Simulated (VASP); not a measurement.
# MgPd3 in VASP: work function with PBE

Aim: the work function of MgPd3 with PBE.

Everything below comes from runs of VASP 6.6.1. Logs are shortened: lines on timing, memory, paths and dates and some standing lists are left out, and cuts for length are marked.

## 1. The undisturbed slab

The cell holds a slab with vacuum, 12 atoms: a = 3.976 Å, b = 3.976 Å, c = 24.670 Å, α = 90.00°, β = 90.00°, γ = 90.00°.

## 2. Work function, PBE (the (0 0 1) slab of MgPd3, cut from the database cell, not relaxed)

The input, INCAR:

```
SYSTEM = MgPd3
ALGO = Fast
DIPOL = 0.5 0.5 0.500
EDIFF = 1E-7
ENCUT = 520
GGA = PE
IDIPOL = 3
ISIF = 2
ISMEAR = 0
LASPH = .TRUE.
LCHARG = .TRUE.
LDIPOL = .TRUE.
LELF = .TRUE.
LREAL = .FALSE.
LVACPOTAV = .TRUE.
LVHAR = .TRUE.
LWAVE = .FALSE.
NELM = 60
PREC = Accurate
SIGMA = 0.05
```

The input, KPOINTS:

```
k-points
0
G
  7 7 1
  0 0 0
```

The input, POSCAR:

```
MgPd3
1.0
    3.9762335000      0.0000000000      0.0000000000
    0.0000000000      3.9762335000      0.0000000000
    0.0000000000      0.0000000000     24.6703390000
Pd Mg
9 3
Direct
    0.5000000000      0.0000000000      0.3040087937
    0.0000000000      0.5000000000      0.3040087937
    0.0000000000      0.0000000000      0.3824052762
    0.0000000000      0.5000000000      0.4608017587
    0.5000000000      0.0000000000      0.4608017587
    0.5000000000      0.5000000000      0.5391982413
    0.5000000000      0.0000000000      0.6175947238
    0.0000000000      0.5000000000      0.6175947238
    0.0000000000      0.0000000000      0.6959912063
    0.5000000000      0.5000000000      0.3824052762
    0.0000000000      0.0000000000      0.5391982413
    0.5000000000      0.5000000000      0.6959912063
```

Potentials or basis: VASP PAW PBE potentials, release 64 (Pd, Mg).

Command:

```sh
$ cat potpaw_PBE.64/Pd/POTCAR potpaw_PBE.64/Mg/POTCAR > POTCAR
$ mpirun -np 1 vasp_std > vasp.out
```

OUTCAR:

```text
SYSTEM = MgPd3
   EDIFF = 1E-7
   ENCUT = 520
   GGA = PE
   ISIF = 2
   ISMEAR = 0
   LASPH = .TRUE.
   LREAL = .FALSE.
   NELM = 60
   PREC = Accurate

 ion  position               nearest neighbor table
   1  0.500  0.000  0.304-   3 2.77  10 2.77  10 2.77   3 2.77   2 2.81   2 2.81   2 2.81   2 2.81

   2  0.000  0.500  0.304-   3 2.77  10 2.77   3 2.77  10 2.77   1 2.81   1 2.81   1 2.81   1 2.81

   3  0.000  0.000  0.382-   1 2.77   2 2.77   2 2.77   1 2.77   4 2.77   4 2.77   5 2.77   5 2.77
                            10 2.81  10 2.81  10 2.81  10 2.81
   4  0.000  0.500  0.461-   3 2.77  10 2.77   3 2.77  10 2.77   6 2.77  11 2.77   6 2.77  11 2.77
                             5 2.81   5 2.81   5 2.81   5 2.81
   5  0.500  0.000  0.461-   3 2.77  10 2.77  10 2.77   3 2.77   6 2.77   6 2.77  11 2.77  11 2.77
                             4 2.81   4 2.81   4 2.81   4 2.81
   6  0.500  0.500  0.539-   7 2.77   8 2.77   7 2.77   8 2.77   5 2.77   4 2.77   4 2.77   5 2.77
                            11 2.81  11 2.81  11 2.81  11 2.81
   7  0.500  0.000  0.618-   9 2.77  12 2.77  12 2.77   9 2.77   6 2.77  11 2.77   6 2.77  11 2.77
                             8 2.81   8 2.81   8 2.81   8 2.81
   8  0.000  0.500  0.618-   9 2.77  12 2.77   9 2.77  12 2.77  11 2.77  11 2.77   6 2.77   6 2.77
                             7 2.81   7 2.81   7 2.81   7 2.81
   9  0.000  0.000  0.696-   7 2.77   8 2.77   8 2.77   7 2.77  12 2.81  12 2.81  12 2.81  12 2.81

  10  0.500  0.500  0.382-   1 2.77   2 2.77   1 2.77   2 2.77   4 2.77   5 2.77   5 2.77   4 2.77
                             3 2.81   3 2.81   3 2.81   3 2.81
  11  0.000  0.000  0.539-   7 2.77   8 2.77   8 2.77   7 2.77   4 2.77   4 2.77   5 2.77   5 2.77
                             6 2.81   6 2.81   6 2.81   6 2.81
  12  0.500  0.500  0.696-   7 2.77   8 2.77   7 2.77   8 2.77   9 2.81   9 2.81   9 2.81   9 2.81

  LATTYP: Found a simple tetragonal cell.
 ALAT       =     3.9762335000
 C/A-ratio  =     6.2044492608

  Lattice vectors:

 A1 = (   3.9762335000,   0.0000000000,   0.0000000000)
 A2 = (   0.0000000000,   3.9762335000,   0.0000000000)
 A3 = (   0.0000000000,   0.0000000000,  24.6703390000)

Analysis of symmetry for initial positions (statically):
=====================================================================
 Subroutine PRICEL returns:
 Original cell was already a primitive cell.

 Routine SETGRP: Setting up the symmetry group for a
 simple tetragonal supercell.

 Subroutine GETGRP returns: Found  8 space group operations
 (whereof  8 operations were pure point group operations)
 out of a pool of 16 trial point group operations.

The static configuration has the point symmetry C_4v.

Analysis of symmetry for dynamics (positions and initial velocities):
=====================================================================
 Subroutine PRICEL returns:
 Original cell was already a primitive cell.

 Routine SETGRP: Setting up the symmetry group for a
 simple tetragonal supercell.

 Subroutine GETGRP returns: Found  8 space group operations
 (whereof  8 operations were pure point group operations)
 out of a pool of 16 trial point group operations.

The dynamic configuration has the point symmetry C_4v.

 Subroutine INISYM returns: Found  8 space group operations
 (whereof  8 operations are pure point group operations),
 and found     1 'primitive' translations

----------------------------------------------------------------------------------------

                                     Primitive cell

  volume of cell :     390.0487

  direct lattice vectors                    reciprocal lattice vectors
     3.976233500  0.000000000  0.000000000     0.251494285  0.000000000  0.000000000
     0.000000000  3.976233500  0.000000000     0.000000000  0.251494285  0.000000000
     0.000000000  0.000000000 24.670339000     0.000000000  0.000000000  0.040534506

  length of vectors
     3.976233500  3.976233500 24.670339000     0.251494285  0.251494285  0.040534506

  position of ions in fractional coordinates (direct lattice)
     0.500000000  0.000000000  0.304008794
     0.000000000  0.500000000  0.304008794
     0.000000000  0.000000000  0.382405276
     0.000000000  0.500000000  0.460801759
     0.500000000  0.000000000  0.460801759
     0.500000000  0.500000000  0.539198241
     0.500000000  0.000000000  0.617594724
[... 40 lines left out ...]
     0.000000000  0.000000000  0.000000000

 Subroutine IBZKPT returns following result:
 ===========================================

 Found     10 irreducible k-points:

 Following reciprocal coordinates:
            Coordinates               Weight
  0.000000  0.000000  0.000000      1.000000
  0.142857  0.000000  0.000000      4.000000
  0.285714  0.000000  0.000000      4.000000
  0.428571  0.000000  0.000000      4.000000
  0.142857  0.142857  0.000000      4.000000
  0.285714  0.142857  0.000000      8.000000
  0.428571  0.142857  0.000000      8.000000
  0.285714  0.285714  0.000000      4.000000
  0.428571  0.285714  0.000000      8.000000
  0.428571  0.428571  0.000000      4.000000
   k-points           NKPTS =     10   k-points in BZ     NKDIM =     10   number of bands    NBANDS=     57
   number of dos      NEDOS =    301   number of ions     NIONS =     12
   total plane-waves  NPLWV = 172800
   dimension x,y,z NGX =    30 NGY =   30 NGZ =  192
   dimension x,y,z NGXF=    60 NGYF=   60 NGZF=  384
   ions per type =               9   3
   NGX,Y,Z   is equivalent  to a cutoff of  12.54, 12.54, 12.94 a.u.
   NGXF,Y,Z  is equivalent  to a cutoff of  25.09, 25.09, 25.88 a.u.
 SYSTEM =  MgPd3
   PREC   = accura    normal or accurate (medium, high low for compatibility)
   ISTART =      0    job   : 0-new  1-cont  2-samecut
   ICHARG =      2    charge: 1-file 2-atom 10-const
   ISPIN  =      1    spin polarized calculation?
   LNONCOLLINEAR =      F non collinear calculations
   LSORBIT =      F    spin-orbit coupling
   LASPH  =      T    aspherical Exc in radial PAW
   ENCUT  =  520.0 eV  38.22 Ry    6.18 a.u.   7.39  7.39 45.87*2*pi/ulx,y,z
   NELM   =     60;   NELMIN=  2; NELMDL= -5     # of ELM steps
   EDIFF  = 0.1E-06   stopping-criterion for ELM
   LREAL  =      F    real-space projection
   EDIFFG = 0.1E-05   stopping-criterion for IOM
   NSW    =      0    number of steps for IOM
   IBRION =     -1    ionic relax: 0-MD 1-quasi-New 2-CG
   NFREE  =      0    steps in history (QN), initial steepest desc. (CG)
   ISIF   =      2    stress and relaxation
   ISYM   =      2    0-nonsym 1-usesym 2-fastsym
   POTIM  = 0.5000    time-step for ionic-motion
   TEBEG  =    0.0;   TEEND  =   0.0 temperature during run
   PSTRESS=    0.0 pullay stress
   NELECT =      96.0000    total number of electrons
   NUPDOWN=      -1.0000    fix difference up-down
   EMIN   =  10.00;   EMAX   =-10.00  energy-range for DOS
   EFERMI =   0.00;   METHOD = LEGACY
   ISMEAR =     0;   SIGMA  =   0.05  broadening in eV -4-tet -1-fermi 0-gaus
   EFERMI_NEDOS =   21; number of points for ismear=-14 and -15
   IALGO  =     68    algorithm
   IMIX   =      4    mixing-type and parameters
     AMIX     =   0.40;   BMIX     =  1.00
     AMIX_MAG =   1.60;   BMIX_MAG =  1.00
  volume/ion in A,a.u.               =      32.50       219.35
  Fermi-wavevector in a.u.,A,eV,Ry     =   1.025949  1.938762 14.321092  1.052571
  Thomas-Fermi vector in A             =   2.159816
   LORBIT       =      0    0 simple, 1 ext, 2 COOP (PROOUT), +10 PAW based schemes
   GGA     = PE    functional components
   LHFCALC =     F    Hartree Fock is set to
   AEXX    =    0.0000 exact exchange contribution
   IVDW    =     0    specifies the selected vdW correction
   LEPSILON=     F    determine dielectric tensor
   LRPA    =     F    only Hartree local field effects (RPA)
 non-spin polarized calculation
 RMM-DIIS sequential band-by-band and
 Gauss-broadening in eV      SIGMA  =   0.05
  energy-cutoff  :      520.00
  volume of cell :      390.05
 maximum number of plane-waves:     10611
 NGX is ok and might be reduce to    30
   NGX = 15   NGY = 15   NGZ = 91

 dipolmoment           0.000000      0.000000      0.114627 electrons x Angstroem

 number of electron      95.9999976 magnetization

 dipolmoment           0.000000      0.000000     -0.081223 electrons x Angstroem

 Free energy of the ion-electron system (eV)
  ---------------------------------------------------
  ext. energy  EPLUGINS =         0.00000000
  ---------------------------------------------------
  free energy    TOTEN  =       -54.36294430 eV

  energy without entropy =      -54.34373933  energy(sigma->0) =      -54.35334182

 E-fermi :   1.3611     XC(G=0):  -6.4744

 val. band max:        1.3493789297   @ k =   0.2857   0.2857   0.0000
 cond. band min:       1.3650074961   @ k =   0.2857   0.1429   0.0000
 fundamental gap:      0.0156285663
 Fermi energy:         1.3611096084

 k-point     1 :       0.0000    0.0000    0.0000
  band No.  band energies     occupation
      1      -5.5050      2.00000
      2      -4.7080      2.00000
      3      -3.7569      2.00000
      4      -3.4271      2.00000
      5      -3.2179      2.00000
      6      -3.0071      2.00000
[... 589 lines left out ...]
     56       3.5479      0.00000
     57       3.8942      0.00000

------------------------ aborting loop because EDIFF is reached ----------------------------------------

  FORCE on cell =-STRESS in cart. coord.  units (eV):
  Direction    XX          YY          ZZ          XY          YZ          ZX
  --------------------------------------------------------------------------------------
  -------------------------------------------------------------------------------------
  Total       -1.3608852     -1.3608852      2.1496633      0.0000000      0.0000000      0.0000000
  in kB       -5.5900179     -5.5900179      8.8300292      0.0000000      0.0000000      0.0000000
  external PRESSURE =      -0.7833355 kB  Pullay stress =       0.0000000 kB

 VOLUME and BASIS-vectors are now :
 -----------------------------------------------------------------------------
  energy-cutoff  :      520.00
  volume of cell :      390.05
      direct lattice vectors                 reciprocal lattice vectors
     3.976233500  0.000000000  0.000000000     0.251494285  0.000000000  0.000000000
     0.000000000  3.976233500  0.000000000     0.000000000  0.251494285  0.000000000
     0.000000000  0.000000000 24.670339000     0.000000000  0.000000000  0.040534506

 POSITION                                       TOTAL-FORCE (eV/Angst)
 -----------------------------------------------------------------------------------
      1.98812      0.00000      7.50000         0.000000      0.000000      0.022300
      0.00000      1.98812      7.50000         0.000000      0.000000      0.022300
      0.00000      0.00000      9.43407         0.000000      0.000000     -0.103628
      0.00000      1.98812     11.36814         0.000000     -0.000000      0.059709
      1.98812      0.00000     11.36814         0.000000      0.000000      0.059709
      1.98812      1.98812     13.30220        -0.000000     -0.000000     -0.099882
      1.98812      0.00000     15.23627         0.000000      0.000000      0.241701
      0.00000      1.98812     15.23627         0.000000      0.000000      0.241701
      0.00000      0.00000     17.17034         0.000000      0.000000     -0.070708
      1.98812      1.98812      9.43407         0.000000     -0.000000     -0.403234
      0.00000      0.00000     13.30220         0.000000      0.000000      0.006627
      1.98812      1.98812     17.17034         0.000000      0.000000      0.023406
 -----------------------------------------------------------------------------------
    total drift:                                0.000000      0.000000      0.000403

  FREE ENERGIE OF THE ION-ELECTRON SYSTEM (eV)
  ---------------------------------------------------
  free  energy   TOTEN  =       -54.3629443000 eV

  energy  without entropy=      -54.3437393331  energy(sigma->0) =      -54.35334182

 vacuum level on the upper side and lower side of the slab         5.491         6.421
```

Wall time 5.7 min (1 thread of Intel Xeon 6975P-C (Granite Rapids), shared host); peak memory 0.53 GiB.

What came out:

```
Free energy                     : -54.3629 eV
Largest force                   : 0.403 eV/Å
Band gap on the k mesh          : none (metal or under the smearing width)
Work function of the upper face : 4.13 eV
Work function of the lower face : 5.06 eV
```

Forces in eV/Å, atoms in the order of the input:
```
Pd   0.000  0.000  0.022
Pd   0.000  0.000  0.022
Pd   0.000  0.000 -0.104
Pd   0.000  0.000  0.060
Pd   0.000  0.000  0.060
Pd   0.000  0.000 -0.100
Pd   0.000  0.000  0.242
Pd   0.000  0.000  0.242
Pd   0.000  0.000 -0.071
Mg   0.000  0.000 -0.403
Mg   0.000  0.000  0.007
Mg   0.000  0.000  0.023
```
